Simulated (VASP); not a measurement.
# LaZn (Pm-3m) in VASP: vibrations by perturbation theory with PBEsol

Aim: the vibrations by perturbation theory of LaZn with PBEsol.

Program: VASP 6.6.1. These are calculated values, not measurements. Logs are shortened: lines on timing, memory, paths and dates and some standing lists are left out, and cuts for length are marked.

## 1. The cell of the first run

It takes space group Pm-3m (No. 221, cubic). Conventional cell: a = 3.717 Å, b = 3.717 Å, c = 3.717 Å, α = 90.00°, β = 90.00°, γ = 90.00°. La (site symmetry m-3m) has 8 Zn at 3.22 Å and 6 La at 3.72 Å within 4.2 Å. Within 4.2 Å of Zn (site symmetry m-3m) lie 8 La at 3.22 Å and 6 Zn at 3.72 Å.

## 2. Vibrations by perturbation theory, PBEsol (25.68 Å³/atom)

Contents of INCAR:

```
PREC = Accurate
ENCUT = 500
EDIFF = 1E-8
ISMEAR = -1
SIGMA = 0.1
LREAL = F
LASPH = T
NELM = 200
ALGO = Normal
ISIF = 2
LWAVE = F
LCHARG = F
GGA = PS
NBANDS = 18
IBRION = 8
NSW = 1
GGA_COMPAT = F
LMAXMIX = 6
```

Contents of KPOINTS:

```
regular mesh
0
Gamma
  10 10 10
```

Contents of POSCAR:

```
LaZn
1.0
    3.7170675133      0.0000000000      0.0000000000
    0.0000000000      3.7170675133      0.0000000000
    0.0000000000      0.0000000000      3.7170675133
La Zn
1 1
Direct
    0.5000000000      0.5000000000      0.5000000000
    0.0000000000      0.0000000000      0.0000000000
```

Potentials or basis: VASP PAW PBE potentials, release 64 (La, Zn).

Launch:

```console
$ cat potpaw_PBE.64/La/POTCAR potpaw_PBE.64/Zn/POTCAR > POTCAR
$ mpirun -np 1 vasp_std > vasp.out
```

OUTCAR:

```text
PREC = Accurate
   ENCUT = 500
   EDIFF = 1E-8
   ISMEAR = -1
   LREAL = F
   LASPH = T
   NELM = 200
   ISIF = 2
   GGA = PS
   IBRION = 8
   NSW = 1

 ion  position               nearest neighbor table
   1  0.500  0.500  0.500-   2 3.22   2 3.22   2 3.22   2 3.22   2 3.22   2 3.22   2 3.22   2 3.22

   2  0.000  0.000  0.000-   1 3.22   1 3.22   1 3.22   1 3.22   1 3.22   1 3.22   1 3.22   1 3.22

  LATTYP: Found a simple cubic cell.
 ALAT       =     3.7170675133

  Lattice vectors:

 A1 = (   3.7170675133,   0.0000000000,   0.0000000000)
 A2 = (   0.0000000000,   3.7170675133,   0.0000000000)
 A3 = (   0.0000000000,   0.0000000000,   3.7170675133)

Analysis of symmetry for initial positions (statically):
=====================================================================
 Subroutine PRICEL returns:
 Original cell was already a primitive cell.

 Routine SETGRP: Setting up the symmetry group for a
 simple cubic supercell.

 Subroutine GETGRP returns: Found 48 space group operations
 (whereof 48 operations were pure point group operations)
 out of a pool of 48 trial point group operations.

The static configuration has the point symmetry O_h .

Analysis of symmetry for dynamics (positions and initial velocities):
=====================================================================
 Subroutine PRICEL returns:
 Original cell was already a primitive cell.

 Routine SETGRP: Setting up the symmetry group for a
 simple cubic supercell.

 Subroutine GETGRP returns: Found 48 space group operations
 (whereof 48 operations were pure point group operations)
 out of a pool of 48 trial point group operations.

The dynamic configuration has the point symmetry O_h .

 Subroutine INISYM returns: Found 48 space group operations
 (whereof 48 operations are pure point group operations),
 and found     1 'primitive' translations

----------------------------------------------------------------------------------------

                                     Primitive cell

  volume of cell :      51.3572

  direct lattice vectors                    reciprocal lattice vectors
     3.717067513  0.000000000  0.000000000     0.269029281  0.000000000  0.000000000
     0.000000000  3.717067513  0.000000000     0.000000000  0.269029281  0.000000000
     0.000000000  0.000000000  3.717067513     0.000000000  0.000000000  0.269029281

  length of vectors
     3.717067513  3.717067513  3.717067513     0.269029281  0.269029281  0.269029281

  position of ions in fractional coordinates (direct lattice)
     0.500000000  0.500000000  0.500000000
     0.000000000  0.000000000  0.000000000

  ion indices of the primitive-cell ions
   primitive index   ion index
                 1           1
                 2           2

----------------------------------------------------------------------------------------

 KPOINTS: regular mesh

Automatic generation of k-mesh.
 Grid dimensions read from file:
 generate k-points for:   10   10   10

 Generating k-lattice:

  Cartesian coordinates                     Fractional coordinates (reciprocal lattice)
     0.026902928  0.000000000  0.000000000     0.100000000  0.000000000  0.000000000
     0.000000000  0.026902928  0.000000000     0.000000000  0.100000000  0.000000000
     0.000000000  0.000000000  0.026902928     0.000000000  0.000000000  0.100000000

  Length of vectors
     0.026902928  0.026902928  0.026902928

  Shift w.r.t. Gamma in fractional coordinates (k-lattice)
     0.000000000  0.000000000  0.000000000

 Subroutine IBZKPT returns following result:
 ===========================================

[... 71 lines left out ...]
   LORBIT       =      0    0 simple, 1 ext, 2 COOP (PROOUT), +10 PAW based schemes
   GGA     = PS    functional components
   LHFCALC =     F    Hartree Fock is set to
   AEXX    =    0.0000 exact exchange contribution
   IVDW    =     0    specifies the selected vdW correction
   LEPSILON=     F    determine dielectric tensor
   LRPA    =     F    only Hartree local field effects (RPA)
 non-spin polarized calculation
  energy-cutoff  :      500.00
  volume of cell :       51.36
 maximum number of plane-waves:      1332
 NGX is ok and might be reduce to    28
   NGX = 13   NGY = 13   NGZ = 13

--------------------------------------- Ionic step        1  -------------------------------------------

 number of electron      23.0000033 magnetization

 Free energy of the ion-electron system (eV)
  ---------------------------------------------------
  ext. energy  EPLUGINS =         0.00000000
  ---------------------------------------------------
  free energy    TOTEN  =        -7.52372676 eV

  energy without entropy =       -7.45720542  energy(sigma->0) =       -7.49046609

 E-fermi :   6.3268     XC(G=0): -10.3775

 val. band max:        6.3074964335   @ k =   0.3000   0.1000   0.0000
 cond. band min:       6.3328795733   @ k =   0.5000   0.3000   0.1000
 fundamental gap:      0.0253831398
 Fermi energy:         6.3268057254

 k-point     1 :       0.0000    0.0000    0.0000
  band No.  band energies     occupation
      1     -26.3922      2.00000
      2      -9.7164      2.00000
      3      -9.7164      2.00000
      4      -9.7164      2.00000
      5      -0.7331      2.00000
      6      -0.7331      2.00000
[... 481 lines left out ...]
      5      -0.6782      2.00000
      6      -0.6119      2.00000
[... 10 lines left out ...]
     17       8.4054      0.00000
     18       8.4423      0.00000

 [... further k-points ...]

------------------------ aborting loop because EDIFF is reached ----------------------------------------

  FORCE on cell =-STRESS in cart. coord.  units (eV):
  Direction    XX          YY          ZZ          XY          YZ          ZX
  --------------------------------------------------------------------------------------
  -------------------------------------------------------------------------------------
  Total       -0.3185383     -0.3185383     -0.3185383      0.0000000      0.0000000     -0.0000000
  in kB       -9.9373568     -9.9373568     -9.9373568      0.0000000      0.0000000     -0.0000000
  external PRESSURE =      -9.9373568 kB  Pullay stress =       0.0000000 kB

 VOLUME and BASIS-vectors are now :
 -----------------------------------------------------------------------------
  energy-cutoff  :      500.00
  volume of cell :       51.36
      direct lattice vectors                 reciprocal lattice vectors
     3.717067513  0.000000000  0.000000000     0.269029281  0.000000000  0.000000000
     0.000000000  3.717067513  0.000000000     0.000000000  0.269029281  0.000000000
     0.000000000  0.000000000  3.717067513     0.000000000  0.000000000  0.269029281

 POSITION                                       TOTAL-FORCE (eV/Angst)
 -----------------------------------------------------------------------------------
      1.85853      1.85853      1.85853         0.000000      0.000000      0.000000
      0.00000      0.00000      0.00000         0.000000      0.000000      0.000000
 -----------------------------------------------------------------------------------
    total drift:                               -0.000000      0.000000      0.000000

  FREE ENERGIE OF THE ION-ELECTRON SYSTEM (eV)
  ---------------------------------------------------
  free  energy   TOTEN  =        -7.5237267599 eV

  energy  without entropy=       -7.4572054212  energy(sigma->0) =       -7.49046609

[... ionic steps 2 to 3 ...]

--------------------------------------- Ionic step        4  -------------------------------------------

------------------------ aborting loop because EDIFF is reached ----------------------------------------

[... ionic steps 5 to 6 ...]

--------------------------------------- Ionic step        7  -------------------------------------------

 Free energy of the ion-electron system (eV)
  ---------------------------------------------------
  ---------------------------------------------------
  free energy    TOTEN  =        -0.21018265 eV

  energy without entropy =       -0.21018265

------------------------ aborting loop because EDIFF is reached ----------------------------------------

 INTERNAL STRAIN TENSOR  FOR ION    2  DIRECTION 1   (eV/Angst):
 -----------------------------------------------------------------------------
     0.01843  0.00000  0.00000
    -0.00000 -0.00255 -0.00000
     0.00000 -0.00000 -0.00255

 INTERNAL STRAIN TENSOR FOR ION    2 for displacements in x,y,z  (eV/Angst):
          X           Y           Z          XY          YZ          ZX
  --------------------------------------------------------------------------------
  x     0.00000     0.00000     0.00000     0.00000     0.00000     0.00000
  y     0.00000     0.00000     0.00000     0.00000     0.00000     0.00000
  z     0.00000     0.00000     0.00000     0.00000     0.00000     0.00000

 SECOND DERIVATIVES (NOT SYMMETRIZED)
 ------------------------------------
               1X          1Y          1Z          2X          2Y          2Z
  1X    -2.261983    0.000000   -0.000000    2.261983   -0.000000    0.000000
  1Y    -0.000000   -2.261983   -0.000000    0.000000    2.261983    0.000000
  1Z    -0.000000   -0.000000   -2.261983    0.000000    0.000000    2.261983
  2X     2.333967    0.000000    0.000000   -2.333967   -0.000000   -0.000000
  2Y     0.000000    2.333967   -0.000000   -0.000000   -2.333967    0.000000
  2Z     0.000000    0.000000    2.333967   -0.000000   -0.000000   -2.333967

 Eigenvectors and eigenvalues of the dynamical matrix
 ----------------------------------------------------

   1 f  =    3.564281 THz    22.395040 2PiTHz  118.891629 cm-1    14.740677 meV
             X         Y         Z           dx          dy          dz
      1.858534  1.858534  1.858534     0.559754   -0.000000   -0.000000
      0.000000  0.000000  0.000000    -0.828659    0.000000    0.000000
[... 21 lines left out ...]
   6 f/i=    0.025896 THz     0.162709 2PiTHz    0.863794 cm-1     0.107097 meV
             X         Y         Z           dx          dy          dz
      1.858534  1.858534  1.858534    -0.828659    0.000000   -0.000000
      0.000000  0.000000  0.000000    -0.559754    0.000000    0.000000

--------------------------------------------------------------------------------------------------------

 ELASTIC MODULI CONTR FROM IONIC RELAXATION (kBar)
 Direction    XX          YY          ZZ          XY          YZ          ZX
 --------------------------------------------------------------------------------
 XX           0.0000      0.0000      0.0000      0.0000      0.0000      0.0000
 YY           0.0000      0.0000      0.0000      0.0000      0.0000      0.0000
 ZZ           0.0000      0.0000      0.0000      0.0000      0.0000      0.0000
 XY           0.0000      0.0000      0.0000      0.0000      0.0000      0.0000
 YZ           0.0000      0.0000      0.0000      0.0000      0.0000      0.0000
 ZX           0.0000      0.0000      0.0000      0.0000      0.0000      0.0000
 --------------------------------------------------------------------------------
```

Run time: 8.6 min. Hardware: 1 thread of Intel Xeon (Emerald Rapids), shared host; peak memory 0.39 GiB.

What came out:

```
Highest phonon frequency at Γ : 119 cm⁻¹
```

Phonon frequencies in cm⁻¹ (negative: imaginary):
| q point | frequencies |
| --- | --- |
| (0.000, 0.000, 0.000) | -1 -1 -1 119 119 119 |

Caveat: the PAW data sets were made with another functional, which shifts forces and pressure a little; spin-orbit coupling is left out, which moves the levels of the heavy elements.
